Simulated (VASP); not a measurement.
# RbLuO2 (R-3m) in VASP: notebook, part 2 of 2

VASP 6.6.1.

**3. Single point, PBEsol (equal xx and yy strain of -1 %)**

Input file INCAR:

```
PREC     = Accurate       # precision mode
ENCUT    = 520            # plane-wave cutoff, eV
EDIFF    = 1E-7           # SCF threshold, eV
ISMEAR   = -1             # smearing method
SIGMA    = 0.03           # smearing width, eV
LREAL    = F              # projectors in reciprocal space
LASPH    = T              # aspherical terms in the spheres
NELM     = 80             # most SCF steps
ALGO     = Normal         # electronic algorithm
ISIF     = 2              # what is computed and relaxed
LWAVE    = F              # write WAVECAR
LCHARG   = F              # write CHGCAR
GGA      = PS             # functional
NBANDS   = 31             # bands
```

Input file KPOINTS:

```
regular mesh
0
Gamma
  10 10 10
```

Input file POSCAR:

```
RbLuO2
1.0
    1.6830007774      0.9716809519      6.3833300000
   -1.6830007774      0.9716809519      6.3833300000
    0.0000000000     -1.9433619038      6.3833300000
Rb Lu O
1 1 2
Direct
    0.0000000000      0.0000000000      0.0000000000
    0.5000000000      0.5000000000      0.5000000000
    0.2230000000      0.2230000000      0.2230000000
    0.7770000000      0.7770000000      0.7770000000
```

Potentials or basis: VASP PAW PBE potentials, release 64 (Rb_sv, Lu, O).

Run with:

```sh
$ cat potpaw_PBE.64/Rb_sv/POTCAR potpaw_PBE.64/Lu/POTCAR potpaw_PBE.64/O/POTCAR > POTCAR
$ mpirun -np 1 vasp_std > vasp.out
```

OUTCAR:

```text
PREC = Accurate
   ENCUT = 520
   EDIFF = 1E-7
   ISMEAR = -1
   LREAL = F
   LASPH = T
   NELM = 80
   ISIF = 2
   GGA = PS

 ion  position               nearest neighbor table
   1  0.000  0.000  0.000-   4 2.87   4 2.87   3 2.87   3 2.87   4 2.87   3 2.87   2 3.74   2 3.74
                             2 3.74   2 3.74   2 3.74   2 3.74
   2  0.500  0.500  0.500-   3 2.22   3 2.22   4 2.22   4 2.22   3 2.22   4 2.22   1 3.74   1 3.74
                             1 3.74   1 3.74   1 3.74   1 3.74
   3  0.223  0.223  0.223-   2 2.22   2 2.22   2 2.22   1 2.87   1 2.87   1 2.87
   4  0.777  0.777  0.777-   2 2.22   2 2.22   2 2.22   1 2.87   1 2.87   1 2.87

  LATTYP: Found a trigonal (rhomboedric) cell.
 ALAT       =     6.6725974986
 COS(alpha) =     0.8727643619

  Lattice vectors:

 A1 = (   1.6830007774,   0.9716809519,   6.3833300000)
 A2 = (  -1.6830007774,   0.9716809519,   6.3833300000)
 A3 = (   0.0000000000,  -1.9433619038,   6.3833300000)

Analysis of symmetry for initial positions (statically):
=====================================================================
 Subroutine PRICEL returns:
 Original cell was already a primitive cell.

 Routine SETGRP: Setting up the symmetry group for a
 trigonal (rhombohedral) supercell.

 Subroutine GETGRP returns: Found 12 space group operations
 (whereof 12 operations were pure point group operations)
 out of a pool of 12 trial point group operations.

The static configuration has the point symmetry D_3d.

Analysis of symmetry for dynamics (positions and initial velocities):
=====================================================================
 Subroutine PRICEL returns:
 Original cell was already a primitive cell.

 Routine SETGRP: Setting up the symmetry group for a
 trigonal (rhombohedral) supercell.

 Subroutine GETGRP returns: Found 12 space group operations
[... 124 lines left out ...]
   IALGO  =     38    algorithm
   IMIX   =      4    mixing-type and parameters
     AMIX     =   0.40;   BMIX     =  1.00
     AMIX_MAG =   1.60;   BMIX_MAG =  1.00
  volume/ion in A,a.u.               =      15.66       105.67
  Fermi-wavevector in a.u.,A,eV,Ry     =   1.477039  2.791199 29.683066  2.181644
  Thomas-Fermi vector in A             =   2.591492
   LORBIT       =      0    0 simple, 1 ext, 2 COOP (PROOUT), +10 PAW based schemes
   GGA     = PS    functional components
   LHFCALC =     F    Hartree Fock is set to
   AEXX    =    0.0000 exact exchange contribution
   IVDW    =     0    specifies the selected vdW correction
   LEPSILON=     F    determine dielectric tensor
   LRPA    =     F    only Hartree local field effects (RPA)
 non-spin polarized calculation
  energy-cutoff  :      520.00
  volume of cell :       62.63
 maximum number of plane-waves:      1709
 NGX is ok and might be reduce to    50
   NGX = 25   NGY = 25   NGZ = 25

 number of electron      46.0000011 magnetization

 Free energy of the ion-electron system (eV)
  ---------------------------------------------------
  ext. energy  EPLUGINS =         0.00000000
  ---------------------------------------------------
  free energy    TOTEN  =       -27.30174848 eV

  energy without entropy =      -27.30174848  energy(sigma->0) =      -27.30174848

 E-fermi :   2.2955     XC(G=0): -10.9567

 val. band max:        1.6577387282   @ k =   0.0000   0.0000   0.0000
 cond. band min:       4.6946599304   @ k =   0.5000   0.5000   0.0000
 fundamental gap:      3.0369212022
 Fermi energy:         2.2955230830

 k-point     1 :       0.0000    0.0000    0.0000
  band No.  band energies     occupation
      1     -51.4498      2.00000
      2     -24.6476      2.00000
      3     -22.6251      2.00000
      4     -21.9652      2.00000
      5     -21.9652      2.00000
      6     -14.8515      2.00000
[... 805 lines left out ...]
     30      10.6392      0.00000
     31      12.0860      0.00000

 [... further k-points ...]

------------------------ aborting loop because EDIFF is reached ----------------------------------------

  FORCE on cell =-STRESS in cart. coord.  units (eV):
  Direction    XX          YY          ZZ          XY          YZ          ZX
  --------------------------------------------------------------------------------------
  -------------------------------------------------------------------------------------
  Total        1.6737965      1.6737965      1.5411468     -0.0000000      0.0000000      0.0000000
  in kB       42.8160597     42.8160597     39.4228516     -0.0000000      0.0000000      0.0000000
  external PRESSURE =      41.6849903 kB  Pullay stress =       0.0000000 kB

 VOLUME and BASIS-vectors are now :
 -----------------------------------------------------------------------------
  energy-cutoff  :      520.00
  volume of cell :       62.63
      direct lattice vectors                 reciprocal lattice vectors
     1.683000777  0.971680952  6.383330000     0.297088395  0.171524065  0.052219348
    -1.683000777  0.971680952  6.383330000    -0.297088395  0.171524065  0.052219348
     0.000000000 -1.943361904  6.383330000     0.000000000 -0.343048130  0.052219348

 POSITION                                       TOTAL-FORCE (eV/Angst)
 -----------------------------------------------------------------------------------
      0.00000      0.00000      0.00000         0.000000     -0.000000     -0.000000
      0.00000      0.00000      9.57499        -0.000000      0.000000     -0.000000
      0.00000      0.00000      4.27045         0.000000     -0.000000      0.744617
      0.00000      0.00000     14.87954         0.000000     -0.000000     -0.744617
 -----------------------------------------------------------------------------------
    total drift:                                0.000000      0.000000      0.000000

  FREE ENERGIE OF THE ION-ELECTRON SYSTEM (eV)
  ---------------------------------------------------
  free  energy   TOTEN  =       -27.3017484837 eV

  energy  without entropy=      -27.3017484837  energy(sigma->0) =      -27.30174848
```

OSZICAR:

```text
N       E                     dE             d eps       ncg     rms          rms(c)
DAV:   1     0.355466145356E+03    0.35547E+03   -0.20243E+04 10463   0.447E+03
DAV:   2     0.108623469812E+02   -0.34460E+03   -0.32042E+03  9318   0.683E+02
DAV:   3    -0.288331413455E+02   -0.39695E+02   -0.39042E+02  8575   0.139E+02
DAV:   4    -0.317711050482E+02   -0.29380E+01   -0.29259E+01 12065   0.312E+01
DAV:   5    -0.318249645489E+02   -0.53860E-01   -0.53839E-01  9374   0.371E+00    0.144E+01
DAV:   6    -0.274203286742E+02    0.44046E+01   -0.15199E+01 11060   0.542E+01    0.834E+00
DAV:   7    -0.274105486067E+02    0.97801E-02   -0.22934E+00 11119   0.257E+01    0.516E+00
DAV:   8    -0.273641581497E+02    0.46390E-01   -0.12536E+00 11608   0.272E+01    0.185E+00
DAV:   9    -0.272950233910E+02    0.69135E-01   -0.38456E-01 12040   0.152E+01    0.592E-01
DAV:  10    -0.273013758814E+02   -0.63525E-02   -0.89898E-02  8447   0.165E+00    0.200E-01
DAV:  11    -0.273017830413E+02   -0.40716E-03   -0.24252E-03 11647   0.611E-01    0.637E-02
DAV:  12    -0.273017541113E+02    0.28930E-04   -0.24986E-04 10437   0.173E-01    0.300E-02
DAV:  13    -0.273017477959E+02    0.63154E-05   -0.42894E-05 10528   0.103E-01    0.105E-02
DAV:  14    -0.273017490015E+02   -0.12056E-05   -0.85176E-06 11099   0.372E-02    0.594E-03
DAV:  15    -0.273017484576E+02    0.54385E-06   -0.44670E-06 12275   0.673E-02    0.160E-03
DAV:  16    -0.273017484837E+02   -0.26055E-07   -0.88192E-07  9894   0.140E-02
   1 F= -.27301748E+02 E0= -.27301748E+02  d E =-.864060E-11
```

stdout:

```text
POSCAR found type information on POSCAR RbLuO
 POSCAR found :  3 types and       4 ions
 scaLAPACK will be used
 -----------------------------------------------------------------------------
|                                                                             |
|                                                                             |
|     You enforced a specific xc type in the INCAR file but a different       |
|     I HOPE YOU KNOW WHAT YOU ARE DOING!                                     |
|                                                                             |
 -----------------------------------------------------------------------------

 LDA part: xc-table for (Slater+PW92), standard interpolation
 POSCAR, INCAR and KPOINTS ok, starting setup
 FFT: planning ... GRIDC
 FFT: planning ... GRID_SOFT
 FFT: planning ... GRID
 WAVECAR not read
 entering main loop
```

Run time: 7.6 min. Hardware: 1 thread of Intel Xeon 6975P-C (Granite Rapids), shared host; peak memory 0.53 GiB.

What came out:

```
Free energy            : -27.3017 eV
Pressure               : 4.2 GPa
Largest force          : 0.745 eV/Å
Band gap on the k mesh : 3.04 eV (least direct gap 3.29 eV)
```

Forces in eV/Å, atoms in the order of the input:
```
Rb   0.000  0.000  0.000
Lu   0.000  0.000  0.000
O    0.000  0.000  0.745
O    0.000  0.000 -0.745
```

Stress tensor (GPa, compression positive):
```
4.28 0.00 0.00
0.00 4.28 0.00
0.00 0.00 3.94
```

Caveat: the cell differs from its parent crystal (equal xx and yy strain of -1 %); the cell stands under pressure; the PAW data sets were made with another functional, which shifts forces and pressure a little; spin-orbit coupling is left out, which moves the levels of the heavy elements. A k mesh can miss the band edges.

**4. Single point, PBEsol (equal xx and yy strain of +1 %)**

Input file INCAR:

```
SYSTEM = RbLuO2
PREC = Accurate ; ENCUT = 520
EDIFF = 1E-6 ; ISMEAR = -1
SIGMA = 0.03 ; LREAL = .FALSE.
LASPH = .TRUE. ; NELM = 60
ALGO = Normal ; ISIF = 2
LWAVE = .FALSE. ; LCHARG = .FALSE.
GGA = PS ; NBANDS = 31
```

Input file KPOINTS:

```
regular mesh
0
G
  10 10 10
  0 0 0
```

Input file POSCAR:

```
RbLuO2
1.0
    1.7170007932      0.9913108701      6.3833300000
   -1.7170007932      0.9913108701      6.3833300000
    0.0000000000     -1.9826217402      6.3833300000
Rb Lu O
1 1 2
Direct
    0.0000000000      0.0000000000      0.0000000000
    0.5000000000      0.5000000000      0.5000000000
    0.2230000000      0.2230000000      0.2230000000
    0.7770000000      0.7770000000      0.7770000000
```

Run with:

```sh
$ cat potpaw_PBE.64/Rb_sv/POTCAR potpaw_PBE.64/Lu/POTCAR potpaw_PBE.64/O/POTCAR > POTCAR
$ mpirun -np 1 vasp_std > vasp.out
```

Run time: 7.2 min. Hardware: 1 thread of Intel Xeon 6975P-C (Granite Rapids), shared host; peak memory 0.54 GiB.

The run converged. Its results:

- Free energy: -27.3228 eV
- Pressure: -0.7 GPa
- Largest force: 0.441 eV/Å
- Band gap on the k mesh: 3.18 eV (least direct gap 3.20 eV)

Forces on the atoms (eV/Å):
```
Rb   0.000  0.000  0.000
Lu   0.000  0.000  0.000
O    0.000  0.000  0.441
O    0.000  0.000 -0.441
```

Stress tensor (GPa, compression positive):
```
-1.74  0.00  0.00
 0.00 -1.74  0.00
 0.00  0.00  1.49
```

Levels at points of the mesh, in eV from the valence-band top:
```
           k point  band 21  band 22  band 23  band 24  band 25  band 26
(0.00, 0.00, 0.00)    -0.08     0.00     0.00     3.20     4.93     6.14
(0.50, 0.00, 0.00)    -1.22    -0.66    -0.63     4.22     4.84     6.85
(0.50, 0.50, 0.00)    -1.32    -0.52    -0.27     3.18     6.03     6.54
(0.50, 0.50, 0.50)    -0.66    -0.07    -0.07     4.02     5.09     6.40
```

Caveat: the cell differs from its parent crystal (equal xx and yy strain of +1 %); the PAW data sets were made with another functional, which shifts forces and pressure a little; spin-orbit coupling is left out, which moves the levels of the heavy elements.

**5. Single point, PBEsol (equal xx and yy strain of +2 %)**

Input file INCAR:

```
SYSTEM = RbLuO2
ALGO = Normal
EDIFF = 1E-7
ENCUT = 520
GGA = PS
ISIF = 2
ISMEAR = -1
LASPH = .TRUE.
LCHARG = .TRUE.
LELF = .TRUE.
LREAL = .FALSE.
LVHAR = .TRUE.
LWAVE = .FALSE.
NBANDS = 31
NELM = 100
PREC = Accurate
SIGMA = 0.03
```

Input file KPOINTS:

```
k-points
0
G
  10 10 10
  0 0 0
```

Input file POSCAR:

```
RbLuO2
1.0
    1.7340008010      1.0011258292      6.3833300000
   -1.7340008010      1.0011258292      6.3833300000
    0.0000000000     -2.0022516584      6.3833300000
Rb Lu O
1 1 2
Direct
    0.0000000000      0.0000000000      0.0000000000
    0.5000000000      0.5000000000      0.5000000000
    0.2230000000      0.2230000000      0.2230000000
    0.7770000000      0.7770000000      0.7770000000
```

Run with:

```sh
$ cat potpaw_PBE.64/Rb_sv/POTCAR potpaw_PBE.64/Lu/POTCAR potpaw_PBE.64/O/POTCAR > POTCAR
$ mpirun -np 1 vasp_std > vasp.out
```

Wall time 8 min (1 thread of Intel Xeon 6975P-C (Granite Rapids), shared host); peak memory 0.54 GiB.

The run converged. Its results:

* Free energy: -27.2992 eV
* Pressure: -2.7 GPa
* Largest force: 0.309 eV/Å
* Band gap on the k mesh: 3.15 eV

Forces in eV/Å, atoms in the order of the input:
```
Rb   0.000  0.000  0.000
Lu   0.000  0.000  0.000
O    0.000  0.000  0.309
O    0.000  0.000 -0.309
```

Stress tensor (GPa, compression positive):
```
-4.31  0.00  0.00
 0.00 -4.31  0.00
 0.00  0.00  0.50
```

Levels at points of the mesh, in eV from the valence-band top:
| k point | band 21 | band 22 | band 23 | band 24 | band 25 | band 26 |
| --- | --- | --- | --- | --- | --- | --- |
| (0.00, 0.00, 0.00) | -0.07 | 0.00 | 0.00 | 3.15 | 4.97 | 6.09 |
| (0.50, 0.00, 0.00) | -1.12 | -0.64 | -0.64 | 4.31 | 4.85 | 6.73 |
| (0.50, 0.50, 0.00) | -1.31 | -0.53 | -0.24 | 3.24 | 5.99 | 6.54 |
| (0.50, 0.50, 0.50) | -0.67 | -0.07 | -0.07 | 4.06 | 4.98 | 6.34 |

Caveat: the cell differs from its parent crystal (equal xx and yy strain of +2 %); the PAW data sets were made with another functional, which shifts forces and pressure a little; spin-orbit coupling is left out, which moves the levels of the heavy elements. A k mesh can miss the band edges.

**6. Overview**

| cell | gap on the mesh (eV) | pressure (GPa) | largest force (eV/Å) |
| --- | --- | --- | --- |
| a = 6.667 Å, angles 28.9°, 4 atoms | 2.95 | 7.0 | 0.92 |
| a = 6.673 Å, angles 29.2°, 4 atoms | 3.04 | 4.2 | 0.74 |
| a = 6.684 Å, angles 29.8°, 4 atoms | 3.18 | -0.7 | 0.44 |
| a = 6.690 Å, angles 30.0°, 4 atoms | 3.15 | -2.7 | 0.31 |

Alike in all rows: task single point; level PBEsol; potentials or basis VASP PAW PBE potentials, release 64 (Rb_sv, Lu, O); no spin polarisation; k mesh 10 × 10 × 10; cutoff (eV) 520; smearing fermi-dirac 0.03 eV.

Caveats: the PAW data sets were made with another functional, which shifts forces and pressure a little; spin-orbit coupling is left out, which moves the levels of the heavy elements; the cell stands under pressure (at least some runs).

Total energies depend on the potentials used, so only differences within one code and one set of settings carry meaning.
